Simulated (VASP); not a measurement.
# RbCuF3 (Pm-3m) in VASP: single point with r2SCAN

Aim: the single point of RbCuF3 with r2SCAN.

All numbers are computed with VASP 6.6.1; they aren't measurements. Logs are shortened: lines on timing, memory, paths and dates and some standing lists are left out, and cuts for length are marked.

### 1 The cell of the first run

It takes space group Pm-3m (No. 221, cubic). The conventional cell has a = 4.070 Å, b = 4.070 Å, c = 4.070 Å, α = 90.00°, β = 90.00°, γ = 90.00°. Within 3.8 Å of Rb (site symmetry m-3m) lie 12 F at 2.88 Å and 8 Cu at 3.52 Å. Within 2.7 Å of Cu (site symmetry m-3m) lie 6 F at 2.03 Å. Within 2.7 Å of F (site symmetry 4/mmm) lie 2 Cu at 2.03 Å.

### 2 Single point, r2SCAN

File POSCAR:

```
RbCuF3
1.0
    4.0699947400      0.0000000000      0.0000000000
    0.0000000000      4.0699947400      0.0000000000
    0.0000000000      0.0000000000      4.0699947400
Rb Cu F
1 1 3
Direct
    0.5000000000      0.5000000000      0.5000000000
    0.0000000000      0.0000000000      0.0000000000
    0.5000000000      0.0000000000      0.0000000000
    0.0000000000      0.0000000000      0.5000000000
    0.0000000000      0.5000000000      0.0000000000
```

File INCAR.step1:

```
PREC = Accurate ; ENCUT = 770
ISMEAR = -1 ; SIGMA = 0.05
LREAL = F ; LASPH = T
NELM = 120 ; NBANDS = 32
GGA = PE ; ALGO = Normal
EDIFF = 1E-5 ; LWAVE = T
LCHARG = F ; GGA_COMPAT = F
```

File INCAR.step2:

```
PREC = Accurate ; ENCUT = 770
EDIFF = 1E-6 ; ISMEAR = -1
SIGMA = 0.05 ; LREAL = F
LASPH = T ; NELM = 120
ALGO = Normal ; ISIF = 2
LWAVE = F ; LCHARG = F
METAGGA = R2SCAN ; LMIXTAU = T
NBANDS = 32 ; ISTART = 1
GGA_COMPAT = F
```

File KPOINTS:

```
Automatic mesh
0
Gamma
  5 5 5
```

Potentials or basis: VASP PAW PBE potentials, release 64 (Rb_sv, Cu_sv_GW, F).

Started as:

```bash
> cat potpaw_PBE.64/Rb_sv/POTCAR potpaw_PBE.64/Cu_sv_GW/POTCAR potpaw_PBE.64/F/POTCAR > POTCAR
> cp INCAR.step1 INCAR
> mpirun -np 1 vasp_std > vasp.out
> cp INCAR.step2 INCAR
> mpirun -np 1 vasp_std > vasp.out
```

OUTCAR:

```text
PREC = Accurate
   ENCUT = 770
   EDIFF = 1E-6
   ISMEAR = -1
   LREAL = F
   LASPH = T
   NELM = 120
   ISIF = 2
   METAGGA = R2SCAN
   ISTART = 1

 ion  position               nearest neighbor table
   1  0.500  0.500  0.500-   3 2.88   4 2.88   5 2.88   3 2.88   5 2.88   3 2.88   4 2.88   3 2.88
                             4 2.88   5 2.88   5 2.88   4 2.88   2 3.52   2 3.52   2 3.52   2 3.52
   2  0.000  0.000  0.000-   3 2.03   4 2.03   5 2.03   4 2.03   5 2.03   3 2.03   1 3.52   1 3.52
                             1 3.52   1 3.52   1 3.52   1 3.52   1 3.52   1 3.52
   3  0.500  0.000  0.000-   2 2.03   2 2.03   1 2.88   1 2.88   1 2.88   1 2.88
   4  0.000  0.000  0.500-   2 2.03   2 2.03   1 2.88   1 2.88   1 2.88   1 2.88
   5  0.000  0.500  0.000-   2 2.03   2 2.03   1 2.88   1 2.88   1 2.88   1 2.88

  LATTYP: Found a simple cubic cell.
 ALAT       =     4.0699947400

  Lattice vectors:

 A1 = (   4.0699947400,   0.0000000000,   0.0000000000)
 A2 = (   0.0000000000,   4.0699947400,   0.0000000000)
 A3 = (   0.0000000000,   0.0000000000,   4.0699947400)

Analysis of symmetry for initial positions (statically):
=====================================================================
 Subroutine PRICEL returns:
 Original cell was already a primitive cell.

 Routine SETGRP: Setting up the symmetry group for a
 simple cubic supercell.

 Subroutine GETGRP returns: Found 48 space group operations
 (whereof 48 operations were pure point group operations)
 out of a pool of 48 trial point group operations.

The static configuration has the point symmetry O_h .

Analysis of symmetry for dynamics (positions and initial velocities):
=====================================================================
 Subroutine PRICEL returns:
 Original cell was already a primitive cell.

 Routine SETGRP: Setting up the symmetry group for a
 simple cubic supercell.

 Subroutine GETGRP returns: Found 48 space group operations
 (whereof 48 operations were pure point group operations)
 out of a pool of 48 trial point group operations.

The dynamic configuration has the point symmetry O_h .

 Subroutine INISYM returns: Found 48 space group operations
 (whereof 48 operations are pure point group operations),
 and found     1 'primitive' translations

----------------------------------------------------------------------------------------

                                     Primitive cell

  volume of cell :      67.4189

  direct lattice vectors                    reciprocal lattice vectors
     4.069994740  0.000000000  0.000000000     0.245700563  0.000000000  0.000000000
     0.000000000  4.069994740  0.000000000     0.000000000  0.245700563  0.000000000
     0.000000000  0.000000000  4.069994740     0.000000000  0.000000000  0.245700563

  length of vectors
     4.069994740  4.069994740  4.069994740     0.245700563  0.245700563  0.245700563

  position of ions in fractional coordinates (direct lattice)
     0.500000000  0.500000000  0.500000000
     0.000000000  0.000000000  0.000000000
     0.500000000  0.000000000  0.000000000
     0.000000000  0.000000000  0.500000000
     0.000000000  0.500000000  0.000000000

  ion indices of the primitive-cell ions
   primitive index   ion index
                 1           1
                 2           2
                 3           3
                 4           4
                 5           5

----------------------------------------------------------------------------------------

 KPOINTS: Automatic mesh

Automatic generation of k-mesh.
 Grid dimensions read from file:
 generate k-points for:    5    5    5

 Generating k-lattice:

  Cartesian coordinates                     Fractional coordinates (reciprocal lattice)
     0.049140113  0.000000000  0.000000000     0.200000000  0.000000000  0.000000000
     0.000000000  0.049140113  0.000000000     0.000000000  0.200000000  0.000000000
     0.000000000  0.000000000  0.049140113     0.000000000  0.000000000  0.200000000

  Length of vectors
     0.049140113  0.049140113  0.049140113

  Shift w.r.t. Gamma in fractional coordinates (k-lattice)
     0.000000000  0.000000000  0.000000000

 Subroutine IBZKPT returns following result:
 ===========================================

 Found     10 irreducible k-points:

 Following reciprocal coordinates:
            Coordinates               Weight
  0.000000  0.000000  0.000000      1.000000
  0.200000  0.000000  0.000000      6.000000
  0.400000  0.000000  0.000000      6.000000
  0.200000  0.200000  0.000000     12.000000
  0.400000  0.200000  0.000000     24.000000
  0.400000  0.400000  0.000000     12.000000
  0.200000  0.200000  0.200000      8.000000
  0.400000  0.200000  0.200000     24.000000
  0.400000  0.400000  0.200000     24.000000
  0.400000  0.400000  0.400000      8.000000
   k-points           NKPTS =     10   k-points in BZ     NKDIM =     10   number of bands    NBANDS=     32
   number of dos      NEDOS =    301   number of ions     NIONS =      5
   total plane-waves  NPLWV =  64000
   dimension x,y,z NGX =    40 NGY =   40 NGZ =   40
   dimension x,y,z NGXF=    80 NGYF=   80 NGZF=   80
   ions per type =               1   1   3
   NGX,Y,Z   is equivalent  to a cutoff of  16.34, 16.34, 16.34 a.u.
   NGXF,Y,Z  is equivalent  to a cutoff of  32.68, 32.68, 32.68 a.u.
 SYSTEM =  unknown system
   PREC   = accura    normal or accurate (medium, high low for compatibility)
   ISTART =      1    job   : 0-new  1-cont  2-samecut
   ICHARG =      0    charge: 1-file 2-atom 10-const
   ISPIN  =      1    spin polarized calculation?
   LNONCOLLINEAR =      F non collinear calculations
   LSORBIT =      F    spin-orbit coupling
   LASPH  =      T    aspherical Exc in radial PAW
   ENCUT  =  770.0 eV  56.59 Ry    7.52 a.u.   9.21  9.21  9.21*2*pi/ulx,y,z
   NELM   =    120;   NELMIN=  2; NELMDL=  0     # of ELM steps
   EDIFF  = 0.1E-05   stopping-criterion for ELM
   LREAL  =      F    real-space projection
   EDIFFG = 0.1E-04   stopping-criterion for IOM
   NSW    =      0    number of steps for IOM
   IBRION =     -1    ionic relax: 0-MD 1-quasi-New 2-CG
   NFREE  =      0    steps in history (QN), initial steepest desc. (CG)
   ISIF   =      2    stress and relaxation
   ISYM   =      2    0-nonsym 1-usesym 2-fastsym
   POTIM  = 0.5000    time-step for ionic-motion
   TEBEG  =    0.0;   TEEND  =   0.0 temperature during run
   PSTRESS=    0.0 pullay stress
   NELECT =      49.0000    total number of electrons
   NUPDOWN=      -1.0000    fix difference up-down
   EMIN   =  10.00;   EMAX   =-10.00  energy-range for DOS
   EFERMI =   0.00;   METHOD = LEGACY
   ISMEAR =    -1;   SIGMA  =   0.05  broadening in eV -4-tet -1-fermi 0-gaus
   EFERMI_NEDOS =   21; number of points for ismear=-14 and -15
   IALGO  =     38    algorithm
   IMIX   =      4    mixing-type and parameters
     AMIX     =   0.40;   BMIX     =  1.00
     AMIX_MAG =   1.60;   BMIX_MAG =  1.00
  volume/ion in A,a.u.               =      13.48        90.99
  Fermi-wavevector in a.u.,A,eV,Ry     =   1.471905  2.781496 29.477067  2.166503
  Thomas-Fermi vector in A             =   2.586984
   LORBIT       =      0    0 simple, 1 ext, 2 COOP (PROOUT), +10 PAW based schemes
   METAGGA = R2SCAN    functional components
   LHFCALC =     F    Hartree Fock is set to
   AEXX    =    0.0000 exact exchange contribution
   IVDW    =     0    specifies the selected vdW correction
   LEPSILON=     F    determine dielectric tensor
   LRPA    =     F    only Hartree local field effects (RPA)
 non-spin polarized calculation
  energy-cutoff  :      770.00
  volume of cell :       67.42
 maximum number of plane-waves:      3282
 NGX is ok and might be reduce to    40
   NGX = 19   NGY = 19   NGZ = 19

 number of electron      49.0000013 magnetization

 Free energy of the ion-electron system (eV)
  ---------------------------------------------------
  ext. energy  EPLUGINS =         0.00000000
  ---------------------------------------------------
  free energy    TOTEN  =       -45.72224630 eV

  energy without entropy =      -45.70505338  energy(sigma->0) =      -45.71364984

 E-fermi :   0.8875     XC(G=0): -10.8412

 val. band max:        0.8625040403   @ k =   0.4000   0.2000   0.2000
 cond. band min:       1.3298462032   @ k =   0.4000   0.4000   0.4000
 fundamental gap:      0.4673421629
 Fermi energy:         0.8874851041

 k-point     1 :       0.0000    0.0000    0.0000
  band No.  band energies     occupation
      1    -114.8007      2.00000
      2     -70.6502      2.00000
      3     -70.6502      2.00000
      4     -70.6502      2.00000
      5     -24.4835      2.00000
      6     -22.8663      2.00000
[... 24 lines left out ...]
     31      12.1403      0.00000
     32      12.1403      0.00000

 k-point     2 :       0.2000    0.0000    0.0000
  band No.  band energies     occupation
      1    -114.8007      2.00000
      2     -70.6503      2.00000
      3     -70.6502      2.00000
      4     -70.6502      2.00000
      5     -24.4272      2.00000
      6     -22.8847      2.00000
[... 24 lines left out ...]
     31      12.1073      0.00000
     32      12.2726      0.00000

 k-point     3 :       0.4000    0.0000    0.0000
  band No.  band energies     occupation
      1    -114.8010      2.00000
      2     -70.6511      2.00000
      3     -70.6504      2.00000
      4     -70.6504      2.00000
      5     -24.3256      2.00000
      6     -22.9464      2.00000
[... 24 lines left out ...]
     31      12.5202      0.00000
     32      12.9525      0.00000

 k-point     4 :       0.2000    0.2000    0.0000
  band No.  band energies     occupation
      1    -114.8009      2.00000
      2     -70.6505      2.00000
      3     -70.6504      2.00000
      4     -70.6504      2.00000
      5     -24.3788      2.00000
      6     -22.8833      2.00000
[... 24 lines left out ...]
     31      12.1815      0.00000
     32      12.3057      0.00000

 k-point     5 :       0.4000    0.2000    0.0000
  band No.  band energies     occupation
      1    -114.8010      2.00000
      2     -70.6508      2.00000
      3     -70.6506      2.00000
      4     -70.6505      2.00000
      5     -24.2929      2.00000
      6     -22.9037      2.00000
[... 24 lines left out ...]
     31      12.5233      0.00000
     32      13.0915      0.00000

 k-point     6 :       0.4000    0.4000    0.0000
  band No.  band energies     occupation
      1    -114.8009      2.00000
      2     -70.6507      2.00000
      3     -70.6505      2.00000
      4     -70.6504      2.00000
      5     -24.2370      2.00000
      6     -22.8137      2.00000
[... 24 lines left out ...]
     31      12.5453      0.00000
     32      13.3369      0.00000

 k-point     7 :       0.2000    0.2000    0.2000
  band No.  band energies     occupation
      1    -114.8008      2.00000
      2     -70.6506      2.00000
      3     -70.6503      2.00000
      4     -70.6503      2.00000
      5     -24.3379      2.00000
      6     -22.8728      2.00000
[... 24 lines left out ...]
     31      11.8825      0.00000
     32      12.5747      0.00000

 k-point     8 :       0.4000    0.2000    0.2000
  band No.  band energies     occupation
      1    -114.8008      2.00000
      2     -70.6507      2.00000
      3     -70.6504      2.00000
      4     -70.6504      2.00000
      5     -24.2669      2.00000
      6     -22.8660      2.00000
[... 24 lines left out ...]
     31      12.7200      0.00000
     32      13.0873      0.00000

 k-point     9 :       0.4000    0.4000    0.2000
  band No.  band energies     occupation
      1    -114.8010      2.00000
      2     -70.6508      2.00000
      3     -70.6507      2.00000
      4     -70.6505      2.00000
      5     -24.2231      2.00000
      6     -22.7857      2.00000
[... 24 lines left out ...]
     31      13.1103      0.00000
     32      13.1370      0.00000

 k-point    10 :       0.4000    0.4000    0.4000
  band No.  band energies     occupation
      1    -114.8010      2.00000
      2     -70.6508      2.00000
      3     -70.6507      2.00000
      4     -70.6507      2.00000
      5     -24.2003      2.00000
      6     -22.7274      2.00000
[... 24 lines left out ...]
     31      13.2729      0.00000
     32      13.4882      0.00000

------------------------ aborting loop because EDIFF is reached ----------------------------------------

  FORCE on cell =-STRESS in cart. coord.  units (eV):
  Direction    XX          YY          ZZ          XY          YZ          ZX
  --------------------------------------------------------------------------------------
  -------------------------------------------------------------------------------------
  Total       -0.4279399     -0.4279399     -0.4279399     -0.0000000      0.0000000      0.0000000
  in kB      -10.1697854    -10.1697854    -10.1697854     -0.0000000      0.0000000      0.0000000
  external PRESSURE =     -10.1697854 kB  Pullay stress =       0.0000000 kB

 VOLUME and BASIS-vectors are now :
 -----------------------------------------------------------------------------
  energy-cutoff  :      770.00
  volume of cell :       67.42
      direct lattice vectors                 reciprocal lattice vectors
     4.069994740  0.000000000  0.000000000     0.245700563  0.000000000  0.000000000
     0.000000000  4.069994740  0.000000000     0.000000000  0.245700563  0.000000000
     0.000000000  0.000000000  4.069994740     0.000000000  0.000000000  0.245700563

 POSITION                                       TOTAL-FORCE (eV/Angst)
 -----------------------------------------------------------------------------------
      2.03500      2.03500      2.03500         0.000000      0.000000      0.000000
      0.00000      0.00000      0.00000         0.000000      0.000000      0.000000
      2.03500      0.00000      0.00000         0.000000      0.000000      0.000000
      0.00000      0.00000      2.03500         0.000000      0.000000      0.000000
      0.00000      2.03500      0.00000         0.000000      0.000000      0.000000
 -----------------------------------------------------------------------------------
    total drift:                               -0.000000      0.000000     -0.000000

  FREE ENERGIE OF THE ION-ELECTRON SYSTEM (eV)
  ---------------------------------------------------
  free  energy   TOTEN  =       -45.7222462969 eV

  energy  without entropy=      -45.7050533771  energy(sigma->0) =      -45.71364984
```

It took 1.9 min on 1 thread of Intel Xeon Platinum 8488C (Sapphire Rapids), shared host; peak memory 0.29 GiB.

Results:

```yaml
Free_energy: -45.7222 eV
Pressure: -1.0 GPa
Band_gap_on_the_k_mesh: zero (an odd number of electrons rules out a gap without spin polarisation)
```

Caveat: the PAW data sets were made with another functional, which shifts forces and pressure a little; an odd number of electrons without spin polarisation forces a metal; a magnetic or distorted state may lie lower.
